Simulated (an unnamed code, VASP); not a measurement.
# Ni (Nickel) in two plane-wave programs

Wanted: the spread between two codes on one cell, functional and k mesh. The cell comes out of the VASP series on this material, whose earlier steps may have relaxed, scaled or displaced it; both programs get it as it stands.

Method: plane waves, with VASP 6.6.1 beside it; zone-centre phonons at LDA, in the unnamed code.

## (1) Starting point

It takes space group Fm-3m (No. 225, cubic). Conventional cell: a = 3.419 Å, b = 3.419 Å, c = 3.419 Å, α = 90.00°, β = 90.00°, γ = 90.00°. Ni has 12 Ni at 2.42 Å nearest.

## (2) VASP: zone-centre phonons, LDA

Second derivatives magnify differences that forces hide, and they need a tight electronic threshold.

Lines of VASP's logs that name or quote its potential files are left out.

File INCAR:

```
SYSTEM = Ni
PREC = Accurate
ENCUT = 400
EDIFF = 1E-08
NELM = 100
ISMEAR = 1
SIGMA = 0.2
LREAL = .FALSE.
ALGO = Normal
GGA = CA
NBANDS = 12
ISPIN = 2
MAGMOM = 0.571
LASPH = .TRUE.
LMAXMIX = 4
LORBIT = 11
LWAVE = .FALSE.
LCHARG = .FALSE.
KPAR = 4
IBRION = 8
ISIF = 2
```

File POSCAR:

```
Ni
1.0
    0.0000000000      1.7094510755      1.7094510755
    1.7094510755      0.0000000000      1.7094510755
    1.7094510755      1.7094510755      0.0000000000
Ni
1
Direct
    0.0000000000      0.0000000000      0.0000000000
```

File KPOINTS:

```
Automatic mesh
0
Gamma
19 19 19
0 0 0
```

The projector-augmented-wave data sets are Ni (LDA family, release 64).

Command:

```bash
> mpirun -np 4 vasp_std
```

Numbers of over 12 decimals in the logs are rounded to 6 here.

The log of the run:

```text
[banner, memory and clock lines left out]
running    4 mpi-ranks, on    1 nodes
 distrk:  each k-point on    1 cores,    4 groups
 distr:  one band on    1 cores,    1 groups

 POSCAR found type information on POSCAR Ni
 POSCAR found :  1 types and       1 ions
 LDA part: xc-table for (Slater(with rela. corr.)+CA(PZ))
 , standard interpolation
 POSCAR, INCAR and KPOINTS ok, starting setup
 FFT: planning ... GRIDC
 FFT: planning ... GRID_SOFT
 FFT: planning ... GRID
 WAVECAR not read
 entering main loop
       N       E                     dE             d eps       ncg     rms          rms(c)
DAV:   1     0.247794183646E+02    0.24779E+02   -0.38045E+03 11300   0.894E+02
DAV:   2    -0.682371599120E+01   -0.31603E+02   -0.29758E+02 11368   0.155E+02
DAV:   3    -0.768583569381E+01   -0.86212E+00   -0.85554E+00 12048   0.286E+01
DAV:   4    -0.769221667457E+01   -0.63810E-02   -0.63797E-02 12348   0.215E+00
DAV:   5    -0.769233359508E+01   -0.11692E-03   -0.11692E-03 12484   0.271E-01    0.110E+01
DAV:   6    -0.689495039340E+01    0.79738E+00   -0.13921E+01 13652   0.508E+01    0.557E+00
DAV:   7    -0.660599347773E+01    0.28896E+00   -0.21700E+00 13400   0.189E+01    0.216E+00
DAV:   8    -0.658423271462E+01    0.21761E-01   -0.24266E-02 15164   0.132E+00    0.916E-01
DAV:   9    -0.658187681827E+01    0.23559E-02   -0.11986E-03 16024   0.244E-01    0.270E-01
DAV:  10    -0.658126000599E+01    0.61681E-03   -0.45867E-04 15828   0.136E-01    0.304E-02
DAV:  11    -0.658124392976E+01    0.16076E-04   -0.15908E-05 13692   0.364E-02    0.259E-02
DAV:  12    -0.658124574370E+01   -0.18139E-05   -0.29708E-06 14272   0.139E-02    0.611E-03
DAV:  13    -0.658124576083E+01   -0.17136E-07   -0.54814E-07 13644   0.648E-03    0.166E-03
DAV:  14    -0.658124572525E+01    0.35581E-07   -0.68300E-09  7740   0.785E-04    0.901E-04
DAV:  15    -0.658124573121E+01   -0.59604E-08   -0.73365E-09  6220   0.838E-04
   1 F= -.65812457E+01 E0= -.65808003E+01  d E =-.133631E-02  mag=     0.5484
 Linear response reoptimize wavefunctions to high precision
DAV:   1    -0.658124573387E+01   -0.26519E-08   -0.22178E-10  8196   0.182E-04
DAV:   2    -0.658124573387E+01   -0.31832E-11   -0.25269E-11  5904   0.518E-05
 Linear response DOF=           1
 Linear response progress:
  Degree of freedom:   1/  1
       N       E                     dE             d eps       ncg     rms          rms(c)
RMM:   1    -0.173832855852E+00   -0.17383E+00   -0.89276E-02 34360   0.278E+00
RMM:   2    -0.174412090027E+00   -0.57923E-03   -0.15653E-03 45127   0.417E-01    0.266E-01
RMM:   3    -0.173705179086E+00    0.70691E-03   -0.35832E-04 48195   0.137E-01    0.136E-01
RMM:   4    -0.173464442909E+00    0.24074E-03   -0.13278E-04 51251   0.856E-02    0.945E-02
RMM:   5    -0.173365240402E+00    0.99203E-04   -0.87398E-05 49812   0.729E-02    0.120E-02
RMM:   6    -0.173368511058E+00   -0.32707E-05   -0.28393E-06 53582   0.156E-02    0.526E-03
RMM:   7    -0.173362559762E+00    0.59513E-05   -0.10635E-07 52728   0.264E-03    0.179E-03
RMM:   8    -0.173359335214E+00    0.32245E-05   -0.23870E-08 53974   0.123E-03    0.405E-04
RMM:   9    -0.173357552689E+00    0.17825E-05   -0.38811E-09 56379   0.437E-04    0.144E-04
RMM:  10    -0.173356602660E+00    0.95003E-06   -0.79753E-10 55654   0.134E-04    0.538E-05
RMM:  11    -0.173356041770E+00    0.56089E-06   -0.60721E-10 55760   0.694E-05    0.824E-06
RMM:  12    -0.173356023887E+00    0.17883E-07   -0.58167E-10 57043   0.335E-05    0.427E-06
RMM:  13    -0.173356044308E+00   -0.20421E-07   -0.69011E-10 54874   0.249E-05    0.132E-06
RMM:  14    -0.173356049750E+00   -0.54416E-08   -0.68806E-10 50576   0.225E-05    0.220E-07
 first order change of Fermi-energy  -0.53371E-03
 force on displaced ion       1 direction 1 :  -0.008   0.000   0.000
 Linear response finished
```

OUTCAR, selected parts (step 2):

```text
ion  position               nearest neighbor table
   1  0.000  0.000  0.000-

  LATTYP: Found a face centered cubic cell.
 ALAT       =     3.4189021510

 Subroutine GETGRP returns: Found 48 space group operations
 (whereof 48 operations were pure point group operations)

The static configuration has the point symmetry O_h .

 Found    220 irreducible k-points:

   k-points           NKPTS =    220   k-points in BZ     NKDIM =    220   number of bands    NBANDS=     12

   dimension x,y,z NGX =    16 NGY =   16 NGZ =   16
   dimension x,y,z NGXF=    32 NGYF=   32 NGZF=   32

   ENCUT  =  400.0 eV  29.40 Ry    5.42 a.u.   3.94  3.94  3.94*2*pi/ulx,y,z

   NELECT =      10.0000    total number of electrons

 k-points in reciprocal lattice and weights: Automatic mesh
   0.00000000  0.00000000  0.00000000       0.000
   0.05263158  0.00000000  0.00000000       0.001
   0.10526316  0.00000000  0.00000000       0.001
   0.15789474  0.00000000  0.00000000       0.001
   0.21052632  0.00000000  0.00000000       0.001
   0.26315789  0.00000000  0.00000000       0.001
   0.31578947  0.00000000  0.00000000       0.001
   0.36842105  0.00000000  0.00000000       0.001
   0.42105263  0.00000000  0.00000000       0.001
[...]
-0.31578947  0.47368421  0.21052632       0.003
  -0.26315789  0.47368421  0.21052632       0.003

 average (electrostatic) potential at core
       1 -80.9137

  Total        0.0023253      0.0023253      0.0023253      0.0000000     -0.0000000     -0.0000000
  in kB        0.3728946      0.3728946      0.3728946      0.0000000     -0.0000000     -0.0000000
  external PRESSURE =       0.3728946 kB  Pullay stress =       0.0000000 kB

  energy-cutoff  :      400.00
  volume of cell :        9.99
      direct lattice vectors                 reciprocal lattice vectors
     0.000000000  1.709451076  1.709451076    -0.292491553  0.292491553  0.292491553
     1.709451076  0.000000000  1.709451076     0.292491553 -0.292491553  0.292491553
     1.709451076  1.709451076  0.000000000     0.292491553  0.292491553 -0.292491553

 POSITION                                       TOTAL-FORCE (eV/Angst)
 -----------------------------------------------------------------------------------
      0.00000      0.00000      0.00000         0.000000      0.000000      0.000000
 -----------------------------------------------------------------------------------
    total drift:                                0.000000      0.000000     -0.000000

 Eigenvectors and eigenvalues of the dynamical matrix
 ----------------------------------------------------

   1 f  =    0.181511 THz     1.140465 2PiTHz    6.054542 cm-1     0.750667 meV
             X         Y         Z           dx          dy          dz
      0.000000  0.000000  0.000000     1.000000    0.000000    0.000000

   2 f  =    0.181511 THz     1.140465 2PiTHz    6.054542 cm-1     0.750667 meV
             X         Y         Z           dx          dy          dz
      0.000000  0.000000  0.000000     0.000000    1.000000    0.000000

   3 f  =    0.181511 THz     1.140465 2PiTHz    6.054542 cm-1     0.750667 meV
             X         Y         Z           dx          dy          dz
      0.000000  0.000000  0.000000     0.000000    0.000000    1.000000

 ELASTIC MODULI CONTR FROM IONIC RELAXATION (kBar)
 Direction    XX          YY          ZZ          XY          YZ          ZX
 --------------------------------------------------------------------------------
 XX           0.0000      0.0000      0.0000      0.0000      0.0000      0.0000
 YY           0.0000      0.0000      0.0000      0.0000      0.0000      0.0000
 ZZ           0.0000      0.0000      0.0000      0.0000      0.0000      0.0000
 XY           0.0000      0.0000      0.0000      0.0000      0.0000      0.0000
 YZ           0.0000      0.0000      0.0000      0.0000      0.0000      0.0000
 ZX           0.0000      0.0000      0.0000      0.0000      0.0000      0.0000
 --------------------------------------------------------------------------------

 magnetization (x)
# of ion       s       p       d       tot
------------------------------------------
    1       -0.006  -0.019   0.574   0.549
```

The cell holds one magnetic atom, so no antiferromagnetic order fits into it. Energies printed during the response cycles are not total energies of the cell.

## (3) the unnamed code: zone-centre phonons, LDA

The unnamed code runs on its default PAW (the set named soft_2) files.

The same cell, functional (in two slightly different forms), mesh and smearing now go to the unnamed code, which takes its cutoff from its data sets.

File input.yaml:

```yaml
crystal:
  lattice:
    - [0.0, 1.7094510755, 1.7094510755]
    - [1.7094510755, 0.0, 1.7094510755]
    - [1.7094510755, 1.7094510755, 0.0]
  atoms:
    - { symbol: Ni, position: [0.0, 0.0, 0.0], spin: 0.571 }
hamiltonian:
  xc: lda
  pseudopotentials: { kind: paw }
magnetization:
  spin_polarized: true
kpoints:
  mp_grid: { grid: [19, 19, 19] }
scf:
  occupations: { method: methfessel_paxton, width: 0.2 }
phonons:
  method: dfpt
  qpoints: [[0, 0, 0]]
```

Command:

```bash
> dft run input.yaml --threads 4 --pin off --max-ram 9216MiB --backend cpu --events-out ev --progress --plain --runs-dir out
```

The log of the run:

```text
Engine: dft, aarch64-unknown-linux-gnu
Pseudopotentials: kind: paw
Pseudopotential: Ni, paw, valence charge 18, recommended cutoff 420 eV (normal), Ni.paw
Functional definition: SPW92
  exchange = slater_x
  correlation = pw_c
Crystal: 1 atoms, lattice volume = 9.991 Å³
Basis set: ecut = 420 eV, 181 PW (Γ), exchange–correlation on 36×36×36 points (8 copies of the dense FFT grid, shifted against one another)
Bands: 14, of which v1, the nominal top of the filled ones, is band 9 counted from 1 (8 counted from 0)
Symmetry: 48 space group operations
Space group: Fm-3m (ITA 225), of the structure as read, at distance tolerance 2.2e-5 Å
Magnetic group: BNS 225.116 (UNI 1618), of the structure as read, at distance tolerance 2.2e-5 Å
k-points: 220 of 6859
Non-local potential: Ni, projectors of the file, l = 0: 3, l = 1: 2, l = 2: 3, l = 3: 1
PAW form: soft (Blöchl's): semilocal exchange-correlation on the pseudo side does not see the compensation charge
PAW frozen core: Ni, regenerated for the run's functional, and the local potential with it (the file was generated under x = pbe(κ = 0.804, μ = 0.219515), c = pbe(β = 0.066725))
PAW one-centre angular grid: Ni, 590 points (default); XC on 64 Gauss nodes
Initial density: superposition of atomic densities (chi_scale 0.1, normalization cell)
Starting moments: Σ|m| = 0.571 μB on 1 of 1 site
Initial wavefunctions: pseudopotential atomic-orbital guess
Functional: x = slater, c = lda
SCF 1 converged in 12 iterations: F = -5773.377314 eV  dr2 = 2.40e-10
  greatest PAW one-centre occupation: 1.002 electrons in one spin orbital (limit 2), on the Ni atom at site 0 (counted from 0), in its partial waves of l = 1
k-points: 550 of 6859 (irreducible under 8 space group operations, time reversal used)
Initial density: read from a saved state, or passed on in memory by an earlier SCF of this step, an earlier step, the calling program or the single point that the run made first
Stability of the state it starts from, as read at its close in the collinear treatment: not read, because cold or Methfessel-Paxton smearing, or corrected tetrahedra, fill the levels in a way that the test cannot read (fill_not_monotonic); its run was given moments
Starting moments: Σ|m| = 0.571 μB on 1 of 1 site; this step starts from the density that it was given
iter 1 solved again at ethr=9.57e-8 eV; its pass at ethr=3.10e-3 eV (dr2=1.72e-5 eV) is discarded
SCF iter   1: F=—  HF=-5773.377314 eV  |F-HF|=—  |Δ(HF+E_count)|=         —  Δρ=3.28e-6 (↑1.54e-6 ↓3.28e-6)  dr2=2.36e-10  dr2_m=5.14e-10  M=0.564 μB ∫|m|=0.624 μB  β_m=0.30  ethr=9.57e-8  ⟨swp⟩=2.8  Hψ=116472  notcnv=0
eigensolver tolerance schedule: the retry pair's looser diagonalisation over-reported the residual by 73054.80 of it (diagonalisation noise at an unbounded share of the residual, at the tolerance the schedule requests for it); recorded, not acted on — ethr = c·dr2/N_el stays at c = 1.0e-1
preconditioner: auto → none  [metal: Δε(μ)=0.008 eV  Ē_g=17.775 eV  σ=0.200 eV  W_gap=0.04  n_scr=0 (ndim 8)  ℏωp=37.1 eV  f_vac=0.000  D(μ)=1.80/eV (n_scr^D=26)]
SCF iter   2: F=—  HF=-5773.377314 eV  |F-HF|=—  |Δ(HF+E_count)|=   2.28e-7  S|Δr|=    0.00e0  Δρ=2.55e-6 (↑2.55e-6 ↓7.47e-7)  dr2=1.85e-10  dr2_m=2.41e-10  M=0.564 μB ∫|m|=0.624 μB  β_m=0.39  ethr=1.31e-12  ⟨swp⟩=3.3  Hψ=33400  notcnv=0
SCF iter   3: F=—  HF=-5773.377314 eV  |F-HF|=—  |Δ(HF+E_count)|=  2.73e-12  S|Δr|=    0.00e0  Δρ=1.35e-6 (↑1.35e-6 ↓1.34e-6)  dr2=5.26e-13  dr2_m=1.66e-10  M=0.564 μB ∫|m|=0.624 μB  β_m=0.65  ethr=1.00e-12  ⟨swp⟩=4.3  Hψ=67530  notcnv=0
SCF iter   4: F=—  HF=-5773.377314 eV  |F-HF|=—  |Δ(HF+E_count)|=  2.55e-11  S|Δr|=    0.00e0  Δρ=4.90e-7 (↑1.52e-7 ↓4.90e-7)  dr2=1.59e-11  dr2_m=6.69e-12  M=0.564 μB ∫|m|=0.624 μB  β_m=0.83  ethr=1.00e-12  ⟨swp⟩=5.0  Hψ=58729  notcnv=0
SCF iter   5: F=—  HF=-5773.377314 eV  |F-HF|=—  |Δ(HF+E_count)|=  8.19e-12  S|Δr|=    0.00e0  Δρ=6.69e-7 (↑3.09e-7 ↓6.69e-7)  dr2=4.71e-11  dr2_m=3.22e-12  M=0.564 μB ∫|m|=0.624 μB  β_m=0.77  ethr=1.00e-12  ⟨swp⟩=1.2  Hψ=16216  notcnv=0
SCF iter   6: F=-5773.377314 eV  HF=-5773.377314 eV  |F-HF|=0.00e0  |Δ(HF+E_count)|=  1.18e-11  S|Δr|=    0.00e0  Δρ=1.60e-8 (↑1.60e-8 ↓1.55e-8)  dr2=5.05e-15  dr2_m=1.89e-14  M=0.564 μB ∫|m|=0.624 μB  ethr=1.00e-12  ⟨swp⟩=4.0  Hψ=64799  notcnv=0
SCF 2 converged in 6 iterations: F = -5773.377314 eV  dr2 = 5.05e-15
this state was not tested for a lower state beside it, because cold or Methfessel-Paxton smearing, or corrected tetrahedra, fill the levels in a way that the test cannot read (fill_not_monotonic; see scf.lower_state_search)
DFPT response loops at Γ: preconditioner auto → Kerker (q_TF=auto, 3.010 Å⁻¹) (partly filled bands, converged f_vac=0.000); β = 1.00, the filter's whole step (`scf.mixing.beta` (0.30) is not read by the response loops under this deck's `scf.mixing.preconditioner`; to damp them name `kerker` or `kerker_dos`, under which they read `scf.mixing.beta`, and type it under 1.00, their step now; both keys bind the ground state too); Broyden in place of MSR1
SCF converged after 6 iterations
Magnetization: 0.5644 μB (9.2822 up, 8.7178 down)
Absolute magnetization: 0.6249 μB (∫|ρ↑−ρ↓|, with the PAW one-centre terms)
Spin contamination: 0.0035 ħ² per cell (⟨S²⟩ above its minimum at these occupations)
Per-site moments (μB) at R_I (Å): [(0.590865, 0.997231)]
Free energy (F): -5773.377314 eV
Harris-Foulkes:  -5773.377314 eV  (|F-HF|=0.00e0)
Internal energy: -5773.375148 eV  (E = F + TS)
E sigma→0 (E₀):  -5773.376773 eV
Entropy (-TS):   -0.002166 eV (-2.166 meV/atom)
Fermi energy:    19.739611 eV
--- Per-component energies (eV) ---
  E_band       = -255.189235
  E_kinetic    = 284.648331
  E_local      = -3297.436729  (includes V_loc(G=0)·N_el)
  E_nonlocal   = 637.830447
  E_hartree    = 1377.107994
  E_xc         = -85.486343
  E_vxc        = -110.681334  (∫ρ·V_xc dr)
  E_paw        = -1562.187885  (= ΣΔE_a)
  E_vpaw       = -523.766615  (= ΣTr[D̂ρ^β])
  E_aug_tail   = 0.000680  (compensation charges beyond the density's cutoff)
  E_ewald      = -3128.285764
  E_core_change = 0.434120  (= ΣΔE_core)
  E_smearing   = -0.002166  (= −TS)
  E_closure    = -0.000000  (closes the sum)
  Σ components = -5773.377314   (vs F -5773.377314, Δ=0.00e0)
--- Band table (eV; the first three rows and the last of 1100) ---
  k-point 0 ↑: bands = [... 5 lower, 17.1318, 17.1318, 17.1318, 18.4510, 18.4510, 43.9935, 48.5143, 48.5143, ... 1 higher]
  k-point 1 ↑: bands = [... 5 lower, 17.0985, 17.1601, 17.1601, 18.4385, 18.4385, 43.7122, 46.9755, 48.2391, ... 1 higher]
  k-point 2 ↑: bands = [... 5 lower, 17.0071, 17.2353, 17.2353, 18.4105, 18.4105, 42.2830, 45.5240, 47.6906, ... 1 higher]
  k-point 549 ↓: bands = [... 5 lower, 16.7237, 17.0164, 18.9043, 20.1022, 27.7929, 28.0792, 30.7845, 32.1429, ... 1 higher]
--- Phonons (Γ-DFPT): 1 representative perturbation + reference, on 550 of 6859 k-points (Σ response iterations 3) ---
  k mesh reduced under 8 symmetry operations, with k and −k counted as one. Each operation leaves every solved perturbation unchanged. A smaller set is not used because it would not reduce the number of displacements times k-points to solve
  ASR residual: 9.524e-6 → 0.000e0 eV/Å²; symmetrization residual: 1.355e-20 eV/Å²
  ASR residual per site (eV/Å²): 9.52e-6
  Γ frequencies (cm⁻¹): 0.00 0.00 0.00
  non-analytic LO–TO correction: not included (Born effective charges unavailable; polar crystals: no LO–TO splitting at Γ)
--- Phonons (arbitrary-q DFPT): 1 explicit q-point ---
  q = [0, 0, 0] (of the zone-centre solve; hermiticity 1.20e-15, symmetrization 1.46e-15): -0.00 0.00 0.00
  sum rule: each row above includes the acoustic sum rule's correction from the zone centre's row sums; it moved no ω² by more than (0.21 cm⁻¹)²
```

The job ended after 21 s (4 threads of Arm Neoverse N1, shared host; peak memory 0.64 GiB).

The column dr2 measures how far the density is from self-consistency, as an energy; F and HF (Harris–Foulkes) agree once it is small.

## (4) Comparison

Known differences besides the PAW data sets themselves: the two LDA forms differ slightly; the data sets hold 18 valence electrons in the unnamed code (default PAW (the set named soft_2) files) and 10 in VASP; the cutoff is 420 eV in the unnamed code and 400 eV in VASP; the unnamed code makes its cores anew for this functional, VASP keeps those of its LDA data sets; site moments are counted in spheres of each program's own size. Total energies have different zeros and are not compared.

Both answers:

```tsv
quantity	unnamed code	VASP	difference
total moment (μB)	0.56	0.55	+0.02
moment on Ni1 (μB)	0.59	0.55	+0.04
```

## (5) What moves the difference

An all-electron run, which needs no data sets, serves as referee.

```tsv
run	difference in moment on Ni1 (μB)
as above	0.042
The unnamed code's all-electron LAPW method	0.036
```

The further unnamed-code run took 94 s on 4 threads of Arm Neoverse N1, shared host.

## (6) What came out

| Quantity | Value |
| --- | --- |
| difference in moment on Ni1 (zone-centre phonons, LDA) | 0.042 μB |

What this shows: The difference in moment on Ni1 is 0.042 μB (zone-centre phonons, LDA). For zone-centre phonons, LDA: no further run halves the difference in moment on Ni1; only the unnamed code's side was varied. The all-electron run, which needs no data set, lies 0.036 μB from VASP and 0.0060 μB from the unnamed code's PAW result, so it sides with the unnamed code. How closely two codes agree says nothing of how well the functional describes the real material.

[Lines on the potential files, build, host, timing and source positions are cut from VASP's logs without a mark.]

[Logs are printed without paths, hosts, clocks, repeated set-up lines and the standing remarks that a program may print on its own settings, such as how far it seeks lower states.]

[Hosts, paths, dates, database ids (printed as entryN), source tags and the programs' standing remarks are cut or masked in the printed files.]
